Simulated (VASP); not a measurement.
# Mo2C (Pbcn) in VASP: single point with r2SCAN

Aim: the single point of Mo2C with r2SCAN.

Program: VASP 6.6.1. These are calculated values, not measurements. Logs are shortened: lines on timing, memory, paths and dates and some standing lists are left out, and cuts for length are marked.

## Step 1: The cell of the first run

The structure is orthorhombic, space group Pbcn (No. 60). Conventional cell: a = 4.728 Å, b = 6.049 Å, c = 5.210 Å, α = 90.00°, β = 90.00°, γ = 90.00°. Within 3.1 Å of Mo (site symmetry 1) lie 3 C at 2.10 to 2.13 Å and 12 Mo at 2.87 to 3.03 Å. C (site symmetry 2) has 6 Mo at 2.10 to 2.13 Å within 2.8 Å.

## Step 2: Single point, r2SCAN

Contents of POSCAR:

```
Mo2C
1.0
    4.7275696944      0.0000000000      0.0000000000
    0.0000000000      6.0494942317      0.0000000000
    0.0000000000      0.0000000000      5.2097814830
Mo C
8 4
Direct
    0.2452069581      0.1220603764      0.0792600387
    0.2547930419      0.3779396236      0.5792600387
    0.7452069581      0.3779396236      0.9207399613
    0.7547930419      0.1220603764      0.4207399613
    0.7547930419      0.8779396236      0.9207399613
    0.7452069581      0.6220603764      0.4207399613
    0.2547930419      0.6220603764      0.0792600387
    0.2452069581      0.8779396236      0.5792600387
    0.0000000000      0.3776046917      0.2500000000
    0.5000000000      0.1223953083      0.7500000000
    0.0000000000      0.6223953083      0.7500000000
    0.5000000000      0.8776046917      0.2500000000
```

Contents of INCAR.step1:

```
SYSTEM = Mo2C
PREC = Accurate
ENCUT = 520
ISMEAR = -1
SIGMA = 0.1
LREAL = .FALSE.
LASPH = .TRUE.
NELM = 60
NBANDS = 76
GGA = PE
ALGO = Normal
EDIFF = 1E-4
LWAVE = .TRUE.
LCHARG = .FALSE.
```

Contents of INCAR.step2:

```
SYSTEM = Mo2C
PREC = Accurate
ENCUT = 520
EDIFF = 1E-7
ISMEAR = -1
SIGMA = 0.1
LREAL = .FALSE.
LASPH = .TRUE.
NELM = 60
ALGO = Normal
ISIF = 2
LWAVE = .FALSE.
LCHARG = .TRUE.
METAGGA = R2SCAN
LMIXTAU = .TRUE.
LELF = .TRUE.
LVHAR = .TRUE.
NBANDS = 76
ISTART = 1
```

Contents of KPOINTS:

```
regular mesh
0
G
  6 4 5
  0 0 0
```

Potentials or basis: VASP PAW PBE potentials, release 64 (Mo_sv, C).

Run with:

```sh
$ cat potpaw_PBE.64/Mo_sv/POTCAR potpaw_PBE.64/C/POTCAR > POTCAR
$ cp INCAR.step1 INCAR
$ mpirun -np 1 vasp_std > vasp.out
$ cp INCAR.step2 INCAR
$ mpirun -np 1 vasp_std > vasp.out
```

OUTCAR:

```text
SYSTEM = Mo2C
   PREC = Accurate
   ENCUT = 520
   EDIFF = 1E-7
   ISMEAR = -1
   LREAL = .FALSE.
   LASPH = .TRUE.
   NELM = 60
   ISIF = 2
   METAGGA = R2SCAN
   ISTART = 1

 ion  position               nearest neighbor table
   1  0.245  0.122  0.079-  10 2.10  12 2.10   9 2.13   5 2.87   4 2.92   3 2.94   3 2.94   5 2.94
                             8 2.99   8 2.99   4 2.99   7 3.03   7 3.03   2 3.03   2 3.03
   2  0.255  0.378  0.579-   9 2.10  11 2.10  10 2.13   6 2.87   3 2.92   4 2.94   4 2.94   6 2.94
                             7 2.99   7 2.99   3 2.99   8 3.03   8 3.03   1 3.03   1 3.03
   3  0.745  0.378  0.921-   9 2.10  11 2.10  10 2.13   7 2.87   2 2.92   1 2.94   1 2.94   7 2.94
                             6 2.99   6 2.99   2 2.99   5 3.03   5 3.03   4 3.03   4 3.03
   4  0.755  0.122  0.421-  10 2.10  12 2.10   9 2.13   8 2.87   1 2.92   2 2.94   2 2.94   8 2.94
                             5 2.99   5 2.99   1 2.99   6 3.03   6 3.03   3 3.03   3 3.03
   5  0.755  0.878  0.921-  12 2.10  10 2.10  11 2.13   1 2.87   8 2.92   7 2.94   7 2.94   1 2.94
                             4 2.99   4 2.99   8 2.99   3 3.03   3 3.03   6 3.03   6 3.03
   6  0.745  0.622  0.421-  11 2.10   9 2.10  12 2.13   2 2.87   7 2.92   8 2.94   8 2.94   2 2.94
                             3 2.99   3 2.99   7 2.99   4 3.03   4 3.03   5 3.03   5 3.03
   7  0.255  0.622  0.079-  11 2.10   9 2.10  12 2.13   3 2.87   6 2.92   5 2.94   5 2.94   3 2.94
                             2 2.99   2 2.99   6 2.99   1 3.03   1 3.03   8 3.03   8 3.03
   8  0.245  0.878  0.579-  12 2.10  10 2.10  11 2.13   4 2.87   5 2.92   6 2.94   6 2.94   4 2.94
                             1 2.99   1 2.99   5 2.99   2 3.03   2 3.03   7 3.03   7 3.03
   9  0.000  0.378  0.250-   2 2.10   3 2.10   6 2.10   7 2.10   1 2.13   4 2.13
  10  0.500  0.122  0.750-   1 2.10   4 2.10   5 2.10   8 2.10   3 2.13   2 2.13
  11  0.000  0.622  0.750-   6 2.10   7 2.10   2 2.10   3 2.10   5 2.13   8 2.13
  12  0.500  0.878  0.250-   5 2.10   8 2.10   1 2.10   4 2.10   7 2.13   6 2.13

  LATTYP: Found a simple orthorhombic cell.
 ALAT       =     4.7275696944
 B/A-ratio  =     1.1019999323
 C/A-ratio  =     1.2796203172

  Lattice vectors:

 A1 = (  -4.7275696944,   0.0000000000,   0.0000000000)
 A2 = (   0.0000000000,   0.0000000000,   5.2097814830)
 A3 = (   0.0000000000,   6.0494942317,   0.0000000000)

Analysis of symmetry for initial positions (statically):
=====================================================================
 Subroutine PRICEL returns:
 Original cell was already a primitive cell.

 Routine SETGRP: Setting up the symmetry group for a
 simple orthorhombic supercell.

 Subroutine GETGRP returns: Found  8 space group operations
 (whereof  2 operations were pure point group operations)
 out of a pool of  8 trial point group operations.

The static configuration has the point symmetry S_2 .
 The point group associated with its full space group is D_2h.

Analysis of symmetry for dynamics (positions and initial velocities):
=====================================================================
 Subroutine PRICEL returns:
 Original cell was already a primitive cell.

 Routine SETGRP: Setting up the symmetry group for a
 simple orthorhombic supercell.

 Subroutine GETGRP returns: Found  8 space group operations
 (whereof  2 operations were pure point group operations)
 out of a pool of  8 trial point group operations.

The dynamic configuration has the point symmetry S_2 .
 The point group associated with its full space group is D_2h.

 Subroutine INISYM returns: Found  8 space group operations
 (whereof  2 operations are pure point group operations),
 and found     1 'primitive' translations

----------------------------------------------------------------------------------------

                                     Primitive cell

  volume of cell :     148.9967

  direct lattice vectors                    reciprocal lattice vectors
     4.727569694  0.000000000  0.000000000     0.211525174  0.000000000  0.000000000
     0.000000000  6.049494232  0.000000000     0.000000000  0.165303075  0.000000000
     0.000000000  0.000000000  5.209781483     0.000000000  0.000000000  0.191946630

  length of vectors
     4.727569694  6.049494232  5.209781483     0.211525174  0.165303075  0.191946630

  position of ions in fractional coordinates (direct lattice)
     0.245206958  0.122060376  0.079260039
     0.254793042  0.377939624  0.579260039
     0.745206958  0.377939624  0.920739961
     0.754793042  0.122060376  0.420739961
     0.754793042  0.877939624  0.920739961
[... 32 lines left out ...]

  Cartesian coordinates                     Fractional coordinates (reciprocal lattice)
     0.035254196  0.000000000  0.000000000     0.166666667  0.000000000  0.000000000
     0.000000000  0.041325769  0.000000000     0.000000000  0.250000000  0.000000000
     0.000000000  0.000000000  0.038389326     0.000000000  0.000000000  0.200000000

  Length of vectors
     0.035254196  0.041325769  0.038389326

  Shift w.r.t. Gamma in fractional coordinates (k-lattice)
     0.000000000  0.000000000  0.000000000

 Subroutine IBZKPT returns following result:
 ===========================================

 Found     36 irreducible k-points:

 Following reciprocal coordinates:
            Coordinates               Weight
  0.000000  0.000000  0.000000      1.000000
  0.166667  0.000000  0.000000      2.000000
  0.333333  0.000000  0.000000      2.000000
  0.500000  0.000000  0.000000      1.000000
  0.000000  0.250000  0.000000      2.000000
  0.166667  0.250000  0.000000      4.000000
[... 16 lines left out ...]
  0.333333  0.500000  0.200000      4.000000
  0.500000  0.500000  0.200000      2.000000
 [... further k-points ...]
   k-points           NKPTS =     36   k-points in BZ     NKDIM =     36   number of bands    NBANDS=     76
   number of dos      NEDOS =    301   number of ions     NIONS =     12
   total plane-waves  NPLWV =  69120
   dimension x,y,z NGX =    36 NGY =   48 NGZ =   40
   dimension x,y,z NGXF=    72 NGYF=   96 NGZF=   80
   ions per type =               8   4
   NGX,Y,Z   is equivalent  to a cutoff of  12.66, 13.19, 12.76 a.u.
   NGXF,Y,Z  is equivalent  to a cutoff of  25.32, 26.38, 25.53 a.u.
 SYSTEM =  Mo2C
   PREC   = accura    normal or accurate (medium, high low for compatibility)
   ISTART =      1    job   : 0-new  1-cont  2-samecut
   ICHARG =      0    charge: 1-file 2-atom 10-const
   ISPIN  =      1    spin polarized calculation?
   LNONCOLLINEAR =      F non collinear calculations
   LSORBIT =      F    spin-orbit coupling
   LASPH  =      T    aspherical Exc in radial PAW
   ENCUT  =  520.0 eV  38.22 Ry    6.18 a.u.   8.79 11.25  9.69*2*pi/ulx,y,z
   NELM   =     60;   NELMIN=  2; NELMDL=  0     # of ELM steps
   EDIFF  = 0.1E-06   stopping-criterion for ELM
   LREAL  =      F    real-space projection
   EDIFFG = 0.1E-05   stopping-criterion for IOM
   NSW    =      0    number of steps for IOM
   IBRION =     -1    ionic relax: 0-MD 1-quasi-New 2-CG
   NFREE  =      0    steps in history (QN), initial steepest desc. (CG)
   ISIF   =      2    stress and relaxation
   ISYM   =      2    0-nonsym 1-usesym 2-fastsym
   POTIM  = 0.5000    time-step for ionic-motion
   TEBEG  =    0.0;   TEEND  =   0.0 temperature during run
   PSTRESS=    0.0 pullay stress
   NELECT =     128.0000    total number of electrons
   NUPDOWN=      -1.0000    fix difference up-down
   EMIN   =  10.00;   EMAX   =-10.00  energy-range for DOS
   EFERMI =   0.00;   METHOD = LEGACY
   ISMEAR =    -1;   SIGMA  =   0.10  broadening in eV -4-tet -1-fermi 0-gaus
   EFERMI_NEDOS =   21; number of points for ismear=-14 and -15
   IALGO  =     38    algorithm
   IMIX   =      4    mixing-type and parameters
     AMIX     =   0.40;   BMIX     =  1.00
     AMIX_MAG =   1.60;   BMIX_MAG =  1.00
  volume/ion in A,a.u.               =      12.42        83.79
  Fermi-wavevector in a.u.,A,eV,Ry     =   1.556274  2.940931 32.953146  2.421988
  Thomas-Fermi vector in A             =   2.660093
   LORBIT       =      0    0 simple, 1 ext, 2 COOP (PROOUT), +10 PAW based schemes
   METAGGA = R2SCAN    functional components
   LHFCALC =     F    Hartree Fock is set to
   AEXX    =    0.0000 exact exchange contribution
   IVDW    =     0    specifies the selected vdW correction
   LEPSILON=     F    determine dielectric tensor
   LRPA    =     F    only Hartree local field effects (RPA)
 non-spin polarized calculation
  energy-cutoff  :      520.00
  volume of cell :      149.00
 maximum number of plane-waves:      4044
 NGX is ok and might be reduce to    36
   NGX = 17   NGY = 23   NGZ = 19

 number of electron     128.0000000 magnetization

 Free energy of the ion-electron system (eV)
  ---------------------------------------------------
  ext. energy  EPLUGINS =         0.00000000
  ---------------------------------------------------
  free energy    TOTEN  =      -250.06966854 eV

  energy without entropy =     -249.84931256  energy(sigma->0) =     -249.95949055

 E-fermi :  12.2072     XC(G=0): -14.4890

 val. band max:       12.2017701610   @ k =   0.3333   0.0000   0.2000
 cond. band min:      12.2275185711   @ k =   0.3333   0.2500   0.0000
 fundamental gap:      0.0257484101
 Fermi energy:        12.2072139409

 k-point     1 :       0.0000    0.0000    0.0000
  band No.  band energies     occupation
      1     -51.2524      2.00000
      2     -51.1210      2.00000
      3     -51.1178      2.00000
      4     -51.1058      2.00000
      5     -51.0833      2.00000
      6     -51.0631      2.00000
[... 1885 lines left out ...]
     75      14.1194      0.00000
     76      14.1194      0.00000

 [... further k-points ...]
[... 5 lines left out ...]
  --------------------------------------------------------------------------------------
  -------------------------------------------------------------------------------------
  Total        0.9071715      0.9709169      0.9522621      0.0000000      0.0000000      0.0000000
  in kB        9.7549143     10.4403757     10.2397787      0.0000000      0.0000000      0.0000000
  external PRESSURE =      10.1450229 kB  Pullay stress =       0.0000000 kB

 VOLUME and BASIS-vectors are now :
 -----------------------------------------------------------------------------
  energy-cutoff  :      520.00
  volume of cell :      149.00
      direct lattice vectors                 reciprocal lattice vectors
     4.727569694  0.000000000  0.000000000     0.211525174  0.000000000  0.000000000
     0.000000000  6.049494232  0.000000000     0.000000000  0.165303075  0.000000000
     0.000000000  0.000000000  5.209781483     0.000000000  0.000000000  0.191946630

 POSITION                                       TOTAL-FORCE (eV/Angst)
 -----------------------------------------------------------------------------------
      1.15923      0.73840      0.41293        -0.012415      0.001322     -0.001381
      1.20455      2.28634      3.01782         0.012415     -0.001322     -0.001381
      3.52302      2.28634      4.79685        -0.012415     -0.001322      0.001381
      3.56834      0.73840      2.19196         0.012415      0.001322      0.001381
      3.56834      5.31109      4.79685         0.012415     -0.001322      0.001381
      3.52302      3.76315      2.19196        -0.012415      0.001322      0.001381
      1.20455      3.76315      0.41293         0.012415      0.001322     -0.001381
      1.15923      5.31109      3.01782        -0.012415     -0.001322     -0.001381
      0.00000      2.28432      1.30245         0.000000      0.002905     -0.000000
      2.36378      0.74043      3.90734         0.000000     -0.002905      0.000000
      0.00000      3.76518      3.90734         0.000000     -0.002905      0.000000
      2.36378      5.30906      1.30245         0.000000      0.002905      0.000000
 -----------------------------------------------------------------------------------
    total drift:                                0.000000      0.000000     -0.000000

  FREE ENERGIE OF THE ION-ELECTRON SYSTEM (eV)
  ---------------------------------------------------
  free  energy   TOTEN  =      -250.0696685411 eV

  energy  without entropy=     -249.8493125558  energy(sigma->0) =     -249.95949055
```

Run time: 12 min. Hardware: 1 thread of Intel Xeon 6975P-C (Granite Rapids), shared host; peak memory 0.45 GiB.

Results:

```
Free energy            : -250.0697 eV
Pressure               : 1.0 GPa
Largest force          : 0.013 eV/Å
Band gap on the k mesh : zero (bands 64 and 65 overlap by 0.99 eV)
```

Forces in eV/Å, atoms in the order of the input:
```
Mo  -0.012  0.001 -0.001
Mo   0.012 -0.001 -0.001
Mo  -0.012 -0.001  0.001
Mo   0.012  0.001  0.001
Mo   0.012 -0.001  0.001
Mo  -0.012  0.001  0.001
Mo   0.012  0.001 -0.001
Mo  -0.012 -0.001 -0.001
C    0.000  0.003  0.000
C    0.000 -0.003  0.000
C    0.000 -0.003  0.000
C    0.000  0.003  0.000
```

Caveat: the PAW data sets were made with another functional, which shifts forces and pressure a little.

The gap in the log of VASP goes by the Fermi energy; the results here count the filled bands.